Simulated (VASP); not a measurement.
PdPt:

```xyz
2
Lattice="1.3834 0.7987 4.5604 -1.3834 0.7987 4.5604 0.0000 -1.5974 4.5604" Properties=species:S:1:pos:R:3 pbc="T T T"
Pt    0.0000    0.0000    6.8406
Pd    0.0000    0.0000    0.0000
```

The cell comes from a database or a generator and needn't be the stable form of this composition.

| Quantity | Value |
| --- | --- |
| Program | VASP 6.6.1 |
| Task | relaxation of cell and atoms |
| Functional | PBE |
| Potentials or basis | VASP PAW PBE potentials, release 64 (Pt, Pd) |
| Cutoff | 600 eV |
| k mesh | 11 × 11 × 11 |
| Occupations | fermi-dirac, width 0.05 eV |
| Spin | no spin polarisation |

At the start: pressure 3.9 GPa; volume 15.12 Å³/atom.

Task: How do energy, volume and symmetry change on relaxing?

Result: Over 6 steps the energy falls by 3.6 meV/atom and the volume is 15.38 Å³/atom (+1.8 %); space group R-3m (No. 166, to 0.05 Å).

Step by step:
```csv
step,energy change (eV),largest force (eV/Å),pressure (GPa),volume (Å³)
1,0.0000,0.0000,3.93,30.23
2,0.0168,0.0000,-6.69,31.88
3,-0.0069,0.0000,-0.14,30.80
4,-0.0069,0.0000,-0.04,30.79
5,-0.0072,0.0000,0.02,30.77
6,-0.0073,0.0000,0.06,30.77
```

Final structure:
```
Pt Pd
1.0
     1.39524    0.80554    4.56235
    -1.39524    0.80554    4.56235
     0.00000   -1.61109    4.56235
Pt Pd
1 1
Direct
  0.50000 0.50000 0.50000
  0.00000 0.00000 0.00000
```

The PBE cell relaxation behind this (2 atoms in its input) took 11 min on one MPI rank of AMD EPYC 7R43 (Zen 3). Command: `mpirun -np 1 vasp_std > vasp.out`. The host was shared with other jobs.
